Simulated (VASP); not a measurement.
# HfO2: O into a neighbouring O vacancy, part 4 of 5

How hard is this move in HfO2: O into a neighbouring O vacancy? Both ends are relaxed first, then a band of images between them. The start is a cell from a database of measured crystal structures.

VASP 6.6.1; PBEsol; plane waves and PAW (Hf, O).

So far. Step 4 (Relax the start): The run ended after 26 ionic steps, 3.725 eV below its first step, once the forces on the free atoms met EDIFFG = -0.05. Step 5 (Relax the end): The run ended after 28 ionic steps, 3.998 eV below its first step, once the forces on the free atoms met EDIFFG = -0.05.

## (6) Nudged elastic band

Images on a straight line between the ends relax across the path, while springs keep them spaced along it.

This cell carries charge +2, set by NELECT and balanced by a uniform background.

Contents of INCAR:

```
SYSTEM = Hf12O23
PREC = Normal
ENCUT = 400
EDIFF = 1E-05
NELM = 120
ISMEAR = 0
SIGMA = 0.05
LREAL = Auto
ALGO = Fast
GGA = PS
NELECT = 184
NBANDS = 120
LASPH = .TRUE.
LWAVE = .FALSE.
LCHARG = .FALSE.
NCORE = 2
IMAGES = 3
SPRING = -5
IBRION = 1
POTIM = 0.3
NSW = 50
EDIFFG = -0.05
ISYM = 0
ISIF = 0
```

Contents of POSCAR:

```
Hf12O23
1.0
    0.0000000000      5.0184298534      5.0184298534
    5.0184298534      0.0000000000      5.0184298534
    7.5276447801      7.5276447801      0.0000000000
Hf O
12 23
Direct
    0.0031890490      0.0029213113      0.0005546595
    0.0060065705      0.0064925052      0.3215184769
    0.0106149250      0.0105523996      0.6499125046
    0.9998142269      0.4970462894      0.9998285605
    0.9809105410      0.5076282837      0.3364367894
    0.0039844474      0.4992023358      0.6636454101
    0.4967949143      0.0003098274      0.9997225856
    0.5075849710      0.9809439404      0.3364207998
    0.4993475094      0.0041014319      0.6635854245
    0.5108141814      0.5108122298      0.9813131149
    0.5060556154      0.5061193264      0.3362698829
    0.4983332334      0.4983620784      0.6712027626
    0.3754031768      0.3759505541      0.5963667287
    0.3752725630      0.3751252653      0.9071785798
    0.3668464587      0.8749238044      0.2533003104
    0.3861093172      0.8561024748      0.5857427578
    0.3640119646      0.8906260776      0.9117215425
    0.8749876001      0.3669349937      0.2533626351
    0.8560969623      0.3861537569      0.5858184439
    0.8906642377      0.3639282686      0.9115309208
    0.8773145310      0.8771682726      0.2508364850
    0.8835171267      0.8827358443      0.5568412715
    0.8524878334      0.8531882971      0.9686455425
    0.1281939551      0.1284736656      0.0817699798
    0.1483296818      0.1482117190      0.4075543833
    0.1214653867      0.1211107698      0.7417925671
    0.1621801019      0.5869710412      0.1027177732
    0.1566477602      0.5799944045      0.4052729770
    0.0918586668      0.6510959444      0.7558948417
    0.5866144165      0.1625774274      0.1030941780
    0.5808343501      0.1561917967      0.4054145578
    0.6509752567      0.0920612325      0.7554524307
    0.6004410566      0.6001533463      0.0965932864
    0.6262027296      0.6260787680      0.4112222954
    0.6341245479      0.6344030370      0.7485190050
```

Contents of KPOINTS:

```
Automatic mesh
0
Gamma
2 2 2
0 0 0
```

Contents of 00/POSCAR:

```
Hf12O23
1.0
    0.0000000000      5.0184298534      5.0184298534
    5.0184298534      0.0000000000      5.0184298534
    7.5276447801      7.5276447801      0.0000000000
Hf O
12 23
Direct
    0.0031890490      0.0029213113      0.0005546595
    0.0060065705      0.0064925052      0.3215184769
    0.0106149250      0.0105523996      0.6499125046
    0.9998142269      0.4970462894      0.9998285605
    0.9809105410      0.5076282837      0.3364367894
    0.0039844474      0.4992023358      0.6636454101
    0.4967949143      0.0003098274      0.9997225856
    0.5075849710      0.9809439404      0.3364207998
    0.4993475094      0.0041014319      0.6635854245
    0.5108141814      0.5108122298      0.9813131149
    0.5060556154      0.5061193264      0.3362698829
    0.4983332334      0.4983620784      0.6712027626
    0.3754031768      0.3759505541      0.5963667287
    0.3752725630      0.3751252653      0.9071785798
    0.3668464587      0.8749238044      0.2533003104
    0.3861093172      0.8561024748      0.5857427578
    0.3640119646      0.8906260776      0.9117215425
    0.8749876001      0.3669349937      0.2533626351
    0.8560969623      0.3861537569      0.5858184439
    0.8906642377      0.3639282686      0.9115309208
    0.8773145310      0.8771682726      0.2508364850
    0.8835171267      0.8827358443      0.5568412715
    0.8524878334      0.8531882971      0.9686455425
    0.1281939551      0.1284736656      0.0817699798
    0.1483296818      0.1482117190      0.4075543833
    0.1214653867      0.1211107698      0.7417925671
    0.1621801019      0.5869710412      0.1027177732
    0.1566477602      0.5799944045      0.4052729770
    0.0918586668      0.6510959444      0.7558948417
    0.5866144165      0.1625774274      0.1030941780
    0.5808343501      0.1561917967      0.4054145578
    0.6509752567      0.0920612325      0.7554524307
    0.6004410566      0.6001533463      0.0965932864
    0.6262027296      0.6260787680      0.4112222954
    0.6341245479      0.6344030370      0.7485190050
```

Contents of 01/POSCAR:

```
Hf12O23
1.0
    0.0000000000      5.0184298534      5.0184298534
    5.0184298534      0.0000000000      5.0184298534
    7.5276447801      7.5276447801      0.0000000000
Hf O
12 23
Direct
    0.0025149035      0.0024527609     -0.0005020030
    0.0024377429      0.0034379250      0.3239508324
    0.0050331974      0.0050224448      0.6589152934
    0.9998515209      0.4966200342      1.0008586131
    0.9831790748      0.5105043197      0.3350619874
    0.0034167458      0.4991635007      0.6646911444
    0.4963946254      0.0002165021      1.0007781647
    0.5100464262      0.9837692862      0.3350606943
    0.4992131587      0.0036373030      0.6645312721
    0.5051498910      0.5053982581      0.9904393752
    0.5019636688      0.5032284627      0.3387602756
    0.4976805034      0.4976647659      0.6701215026
    0.3740554522      0.3745822924      0.5937684773
    0.3758573364      0.3760078077      0.9117305740
    0.3606382796      0.8859489712      0.2555613682
    0.3737150271      0.8704271057      0.5804347059
    0.3749962655      0.8799485951      0.9115995450
    0.8861112197      0.3610201066      0.2553289029
    0.8701818242      0.3737580685      0.5804090655
    0.8798095840      0.3750740052      0.9116115083
    0.8759788559      0.8763572176      0.2521296609
    0.8872100200      0.8869801244      0.5602868108
    0.8555545648      0.8560406046      0.9562044942
    0.1270419972      0.1271936355      0.0790355435
    0.1987422475      0.1990633789      0.3706569521
    0.1218989190      0.1219111606      0.7465448077
    0.1498361697      0.6012080622      0.0974136242
    0.1501057150      0.5912900643      0.4075480407
    0.1026897416      0.6404267228      0.7558115499
    0.6006453288      0.1502807878      0.0976666821
    0.5915757084      0.1504746904      0.4074924572
    0.6402136376      0.1028888259      0.7555984444
    0.6040461300      0.6041782268      0.1002138842
    0.6248461362      0.6250821270      0.4125954488
    0.6372595613      0.6374635442      0.7357401271
```

Contents of 02/POSCAR:

```
Hf12O23
1.0
    0.0000000000      5.0184298534      5.0184298534
    5.0184298534      0.0000000000      5.0184298534
    7.5276447801      7.5276447801      0.0000000000
Hf O
12 23
Direct
    0.0018407580      0.0019842104     -0.0015586654
   -0.0011310848      0.0003833448      0.3263831879
   -0.0005485301     -0.0005075100      0.6679180822
    0.9998888148      0.4961937790      1.0018886657
    0.9854476086      0.5133803557      0.3336871854
    0.0028490442      0.4991246656      0.6657368787
    0.4959943364      0.0001231767      1.0018337438
    0.5125078814      0.9865946320      0.3337005888
    0.4990788080      0.0031731742      0.6654771197
    0.4994856006      0.4999842864      0.9995656356
    0.4978717221      0.5003375990      0.3412506683
    0.4970277735      0.4969674534      0.6690402426
    0.3727077275      0.3732140308      0.5911702258
    0.3764421099      0.3768903501      0.9162825683
    0.3544301006      0.8969741381      0.2578224261
    0.3613207370      0.8847517366      0.5751266541
    0.3859805664      0.8692711126      0.9114775476
    0.8972348394      0.3551052194      0.2572951707
    0.8842666860      0.3613623801      0.5749996870
    0.8689549304      0.3862197418      0.9116920958
    0.8746431808      0.8755461626      0.2534228368
    0.8909029133      0.8912244045      0.5637323502
    0.8586212962      0.8588929120      0.9437634458
    0.1258900393      0.1259136054      0.0763011071
    0.2491548131      0.2499150389      0.3337595209
    0.1223324512      0.1227115513      0.7512970482
    0.1374922374      0.6154450832      0.0921094752
    0.1435636698      0.6025857242      0.4098231044
    0.1135208165      0.6297575012      0.7557282580
    0.6146762410      0.1379841482      0.0922391863
    0.6023170666      0.1447575842      0.4095703566
    0.6294520186      0.1137164192      0.7557444580
    0.6076512033      0.6082031072      0.1038344821
    0.6234895429      0.6240854859      0.4139686022
    0.6403945746      0.6405240514      0.7229612492
```

Contents of 03/POSCAR:

```
Hf12O23
1.0
    0.0000000000      5.0184298534      5.0184298534
    5.0184298534      0.0000000000      5.0184298534
    7.5276447801      7.5276447801      0.0000000000
Hf O
12 23
Direct
    0.0011666126      0.0015156600     -0.0026153279
   -0.0046999124     -0.0026712354      0.3288155434
   -0.0061302577     -0.0060374649      0.6769208710
    0.9999261088      0.4957675239      1.0029187182
    0.9877161424      0.5162563916      0.3323123834
    0.0022813426      0.4990858305      0.6667826130
    0.4955940475      0.0000298514      1.0028893230
    0.5149693367      0.9894199778      0.3323404833
    0.4989444573      0.0027090454      0.6664229673
    0.4938213101      0.4945703146      1.0086918960
    0.4937797754      0.4974467353      0.3437410611
    0.4963750436      0.4962701409      0.6679589827
    0.3713600028      0.3718457692      0.5885719744
    0.3770268833      0.3777728924      0.9208345626
    0.3482219216      0.9079993050      0.2600834840
    0.3489264468      0.8990763675      0.5698186022
    0.3969648672      0.8585936300      0.9113555502
    0.9083584590      0.3491903323      0.2592614385
    0.8983515478      0.3489666917      0.5695903086
    0.8581002767      0.3973654784      0.9117726834
    0.8733075056      0.8747351077      0.2547160126
    0.8945958066      0.8954686846      0.5671778895
    0.8616880276      0.8617452195      0.9313223974
    0.1247380814      0.1246335753      0.0735666708
    0.2995673788      0.3007666988      0.2968620897
    0.1227659834      0.1235119420      0.7560492888
    0.1251483052      0.6296821041      0.0868053263
    0.1370216245      0.6138813840      0.4120981681
    0.1243518914      0.6190882796      0.7556449662
    0.6287071533      0.1256875087      0.0868116905
    0.6130584249      0.1390404780      0.4116482560
    0.6186903995      0.1245440126      0.7558904717
    0.6112562766      0.6122279877      0.1074550799
    0.6221329496      0.6230888448      0.4153417557
    0.6435295880      0.6435845587      0.7101823713
```

Contents of 04/POSCAR:

```
Hf12O23
1.0
    0.0000000000      5.0184298534      5.0184298534
    5.0184298534      0.0000000000      5.0184298534
    7.5276447801      7.5276447801      0.0000000000
Hf O
12 23
Direct
    0.0004924671      0.0010471096     -0.0036719904
   -0.0082687401     -0.0057258156      0.3312478989
   -0.0117119852     -0.0115674197      0.6859236598
    0.9999634028      0.4953412687      1.0039487708
    0.9899846762      0.5191324276      0.3309375814
    0.0017136410      0.4990469954      0.6678283473
    0.4951937586     -0.0000634739      1.0039449021
    0.5174307919      0.9922453236      0.3309803778
    0.4988101066      0.0022449165      0.6673688149
    0.4881570197      0.4891563429      1.0178181563
    0.4896878288      0.4945558716      0.3462314538
    0.4957223136      0.4955728284      0.6668777227
    0.3700122782      0.3704775075      0.5859737230
    0.3776116567      0.3786554348      0.9253865568
    0.3420137425      0.9190244718      0.2623445418
    0.3365321567      0.9134009984      0.5645105504
    0.4079491681      0.8479161475      0.9112335527
    0.9194820786      0.3432754452      0.2612277063
    0.9124364097      0.3365710033      0.5641809302
    0.8472456230      0.4085112150      0.9118532709
    0.8719718305      0.8739240527      0.2560091885
    0.8982886999      0.8997129647      0.5706234289
    0.8647547590      0.8645975270      0.9188813491
    0.1235861235      0.1233535452      0.0708322345
    0.3499799444      0.3516183588      0.2599646585
    0.1231995157      0.1243123328      0.7608015294
    0.1128043730      0.6439191251      0.0815011773
    0.1304795793      0.6251770438      0.4143732318
    0.1351829662      0.6084190580      0.7555616744
    0.6427380656      0.1133908691      0.0813841946
    0.6237997832      0.1333233717      0.4137261554
    0.6079287804      0.1353716060      0.7560364854
    0.6148613500      0.6162528682      0.1110756777
    0.6207763562      0.6220922038      0.4167149091
    0.6466646014      0.6466450659      0.6974034934
```

The projector-augmented-wave data sets are Hf and O (PBE family, release 64).

Run with:

```console
$ mpirun -np 6 vasp_std
```

The program printed:

```text
[banner, memory and clock lines left out]
running    6 mpi-ranks, on    1 nodes
 each image running on    2 cores
 distrk:  each k-point on    2 cores,    1 groups
 distr:  one band on    2 cores,    1 groups

 POSCAR found type information on POSCAR HfO
 01/POSCAR found :  2 types and      35 ions
 [... a notice as in an earlier step ...]

 LDA part: xc-table for (Slater+PW92), standard interpolation
 POSCAR found type information on POSCAR HfO
 00/POSCAR found :  2 types and      35 ions
 POSCAR found type information on POSCAR HfO
 04/POSCAR found :  2 types and      35 ions
 POSCAR, INCAR and KPOINTS ok, starting setup
 FFT: planning ... GRIDC
 FFT: planning ... GRID_SOFT
 FFT: planning ... GRID
 WAVECAR not read
 entering main loop
       N       E                     dE             d eps       ncg     rms          rms(c)
DAV:   1     0.854640213498E+03    0.85464E+03   -0.82261E+04  1920   0.116E+03
DAV:   2    -0.367485166902E+03   -0.12221E+04   -0.11818E+04  2432   0.285E+02
DAV:   3    -0.442178854755E+03   -0.74694E+02   -0.74192E+02  2304   0.761E+01
DAV:   4    -0.443327369259E+03   -0.11485E+01   -0.11447E+01  2384   0.976E+00
DAV:   5    -0.443350735782E+03   -0.23367E-01   -0.23336E-01  2304   0.122E+00BRMIX: very serious problems
 the old and the new charge density differ
 old charge density:   186.00000 new  183.99999
    0.880E+01
BRMIX: very serious problems
 the old and the new charge density differ
 old charge density:   186.00000 new  184.00000
BRMIX: very serious problems
 the old and the new charge density differ
 old charge density:   186.00000 new  183.99999
RMM:   6    -0.384685143581E+03    0.58666E+02   -0.24162E+02  1920   0.369E+01    0.494E+01
RMM:   7    -0.384927129544E+03   -0.24199E+00   -0.44406E+01  2020   0.125E+01    0.151E+01
RMM:   8    -0.384243818584E+03    0.68331E+00   -0.49884E+00  1923   0.590E+00    0.354E+00
RMM:   9    -0.384313445139E+03   -0.69627E-01   -0.13000E+00  2042   0.248E+00    0.125E+00
RMM:  10    -0.384330310254E+03   -0.16865E-01   -0.27880E-01  2049   0.110E+00    0.696E-01
RMM:  11    -0.384326328634E+03    0.39816E-02   -0.52522E-02  1920   0.551E-01    0.196E-01
RMM:  12    -0.384326465760E+03   -0.13713E-03   -0.89359E-03  1985   0.205E-01    0.127E-01
RMM:  13    -0.384326586675E+03   -0.12091E-03   -0.25585E-03  2012   0.104E-01    0.867E-02
RMM:  14    -0.384326612971E+03   -0.26296E-04   -0.47174E-04  2000   0.481E-02    0.259E-02
RMM:  15    -0.384326622479E+03   -0.95076E-05   -0.13600E-04  1907   0.193E-02    0.203E-02
RMM:  16    -0.384326621038E+03    0.14410E-05   -0.11097E-05  1196   0.710E-03
   1 F= -.38432662E+03 E0= -.38432662E+03  d E =-.384327E+03
 BRION: g(F)=  0.191E+01 g(S)=  0.000E+00
 bond charge predicted
       N       E                     dE             d eps       ncg     rms          rms(c)
DAV:   1    -0.384551177246E+03   -0.22455E+00   -0.43098E+01  2048   0.211E+01    0.301E+00
RMM:   2    -0.384605931435E+03   -0.54754E-01   -0.99445E-01  1920   0.298E+00    0.129E+00
RMM:   3    -0.384594746026E+03    0.11185E-01   -0.89038E-02  1929   0.868E-01    0.690E-01
RMM:   4    -0.384593852738E+03    0.89329E-03   -0.37065E-02  1926   0.467E-01    0.180E-01
RMM:   5    -0.384594068939E+03   -0.21620E-03   -0.11964E-02  2007   0.233E-01    0.141E-01
RMM:   6    -0.384594054165E+03    0.14774E-04   -0.22104E-03  2080   0.890E-02    0.716E-02
RMM:   7    -0.384594001223E+03    0.52942E-04   -0.57055E-04  1932   0.507E-02    0.337E-02
RMM:   8    -0.384594011595E+03   -0.10372E-04   -0.15292E-04  1919   0.248E-02    0.150E-02
RMM:   9    -0.384594012679E+03   -0.10839E-05   -0.57880E-05  1662   0.171E-02
   2 F= -.38459401E+03 E0= -.38459401E+03  d E =-.267392E+00
[... from here on, the cycles between the ionic steps are left out ...]
   3 F= -.38468362E+03 E0= -.38468362E+03  d E =-.896090E-01
   4 F= -.38477558E+03 E0= -.38477558E+03  d E =-.919591E-01
   5 F= -.38483763E+03 E0= -.38483763E+03  d E =-.620521E-01
   6 F= -.38486325E+03 E0= -.38486325E+03  d E =-.256173E-01
   7 F= -.38489438E+03 E0= -.38489438E+03  d E =-.311307E-01
   8 F= -.38492226E+03 E0= -.38492226E+03  d E =-.278756E-01
   9 F= -.38493303E+03 E0= -.38493303E+03  d E =-.107768E-01
  10 F= -.38493900E+03 E0= -.38493900E+03  d E =-.596390E-02
  11 F= -.38494545E+03 E0= -.38494545E+03  d E =-.645357E-02
  12 F= -.38495031E+03 E0= -.38495031E+03  d E =-.485631E-02
  13 F= -.38495376E+03 E0= -.38495376E+03  d E =-.345585E-02
  14 F= -.38495692E+03 E0= -.38495692E+03  d E =-.316004E-02
  15 F= -.38495921E+03 E0= -.38495921E+03  d E =-.228493E-02
  16 F= -.38496191E+03 E0= -.38496191E+03  d E =-.270271E-02
  17 F= -.38496524E+03 E0= -.38496524E+03  d E =-.332485E-02
  18 F= -.38496708E+03 E0= -.38496708E+03  d E =-.184006E-02
  19 F= -.38497036E+03 E0= -.38497036E+03  d E =-.328053E-02
  20 F= -.38497190E+03 E0= -.38497190E+03  d E =-.154077E-02
  21 F= -.38497289E+03 E0= -.38497289E+03  d E =-.993758E-03
  22 F= -.38497666E+03 E0= -.38497666E+03  d E =-.376928E-02
  23 F= -.38497791E+03 E0= -.38497791E+03  d E =-.125419E-02
  24 F= -.38497906E+03 E0= -.38497906E+03  d E =-.114426E-02
  25 F= -.38497920E+03 E0= -.38497920E+03  d E =-.146264E-03
  26 F= -.38498231E+03 E0= -.38498231E+03  d E =-.310729E-02
  27 F= -.38498382E+03 E0= -.38498382E+03  d E =-.150856E-02
  28 F= -.38498567E+03 E0= -.38498567E+03  d E =-.185166E-02
  29 F= -.38498681E+03 E0= -.38498681E+03  d E =-.113339E-02
  30 F= -.38499028E+03 E0= -.38499028E+03  d E =-.347820E-02
  31 F= -.38499160E+03 E0= -.38499160E+03  d E =-.131172E-02
  32 F= -.38499251E+03 E0= -.38499251E+03  d E =-.916816E-03
  33 F= -.38499370E+03 E0= -.38499370E+03  d E =-.118374E-02
  34 F= -.38499420E+03 E0= -.38499420E+03  d E =-.500056E-03
  35 F= -.38499423E+03 E0= -.38499423E+03  d E =-.324647E-04
  36 F= -.38499639E+03 E0= -.38499639E+03  d E =-.216533E-02
  37 F= -.38499772E+03 E0= -.38499772E+03  d E =-.133059E-02
  38 F= -.38499837E+03 E0= -.38499837E+03  d E =-.642240E-03
  39 F= -.38499847E+03 E0= -.38499847E+03  d E =-.103565E-03
  40 F= -.38499947E+03 E0= -.38499947E+03  d E =-.994977E-03
  41 F= -.38500007E+03 E0= -.38500007E+03  d E =-.602337E-03
  42 F= -.38500061E+03 E0= -.38500061E+03  d E =-.540403E-03
  43 F= -.38499956E+03 E0= -.38499956E+03  d E =0.105275E-02
  44 F= -.38499916E+03 E0= -.38499916E+03  d E =0.396750E-03
  45 F= -.38500018E+03 E0= -.38500018E+03  d E =-.102491E-02
 BRION: g(F)=  0.121E-02 g(S)=  0.000E+00 retain N= 13 mean eig= 2.30
 eig:   7.214  7.214  3.226  3.226  1.725  1.725  0.211  1.146  1.146  0.881
 bond charge predicted
       N       E                     dE             d eps       ncg     rms          rms(c)
DAV:   1    -0.385000615215E+03   -0.42468E-03   -0.97716E-02  1952   0.101E+00    0.512E-02
RMM:   2    -0.385000760433E+03   -0.14522E-03   -0.16925E-03  1920   0.123E-01    0.217E-02
RMM:   3    -0.385000764099E+03   -0.36661E-05   -0.16895E-04  2019   0.336E-02    0.149E-02
RMM:   4    -0.385000761525E+03    0.25748E-05   -0.29545E-05  1318   0.133E-02
  46 F= -.38500076E+03 E0= -.38500076E+03  d E =-.578262E-03
 BRION: g(F)=  0.111E-02 g(S)=  0.000E+00 retain N= 14 mean eig= 2.20
 eig:   7.022  7.022  3.670  3.670  1.619  1.619  1.229  1.229  0.090  0.748
 reached required accuracy - stopping structural energy minimisation
```

Wall time 50 min (6 MPI ranks of Intel Xeon Platinum 8488C (Sapphire Rapids), shared host); peak memory 1.5 GiB.

[end of part 4 of 5]

[Lines on the potential files, build, host, timing and source positions are cut from VASP's logs without a mark.]

[Logs are printed without paths, hosts, clocks, repeated set-up lines and the standing remarks that a program may print on its own settings, such as how far it seeks lower states.]

[Hosts, paths, dates, database ids (printed as entryN), source tags and the programs' standing remarks are cut or masked in the printed files.]

[Runs that stopped without an error message from VASP are left out.]
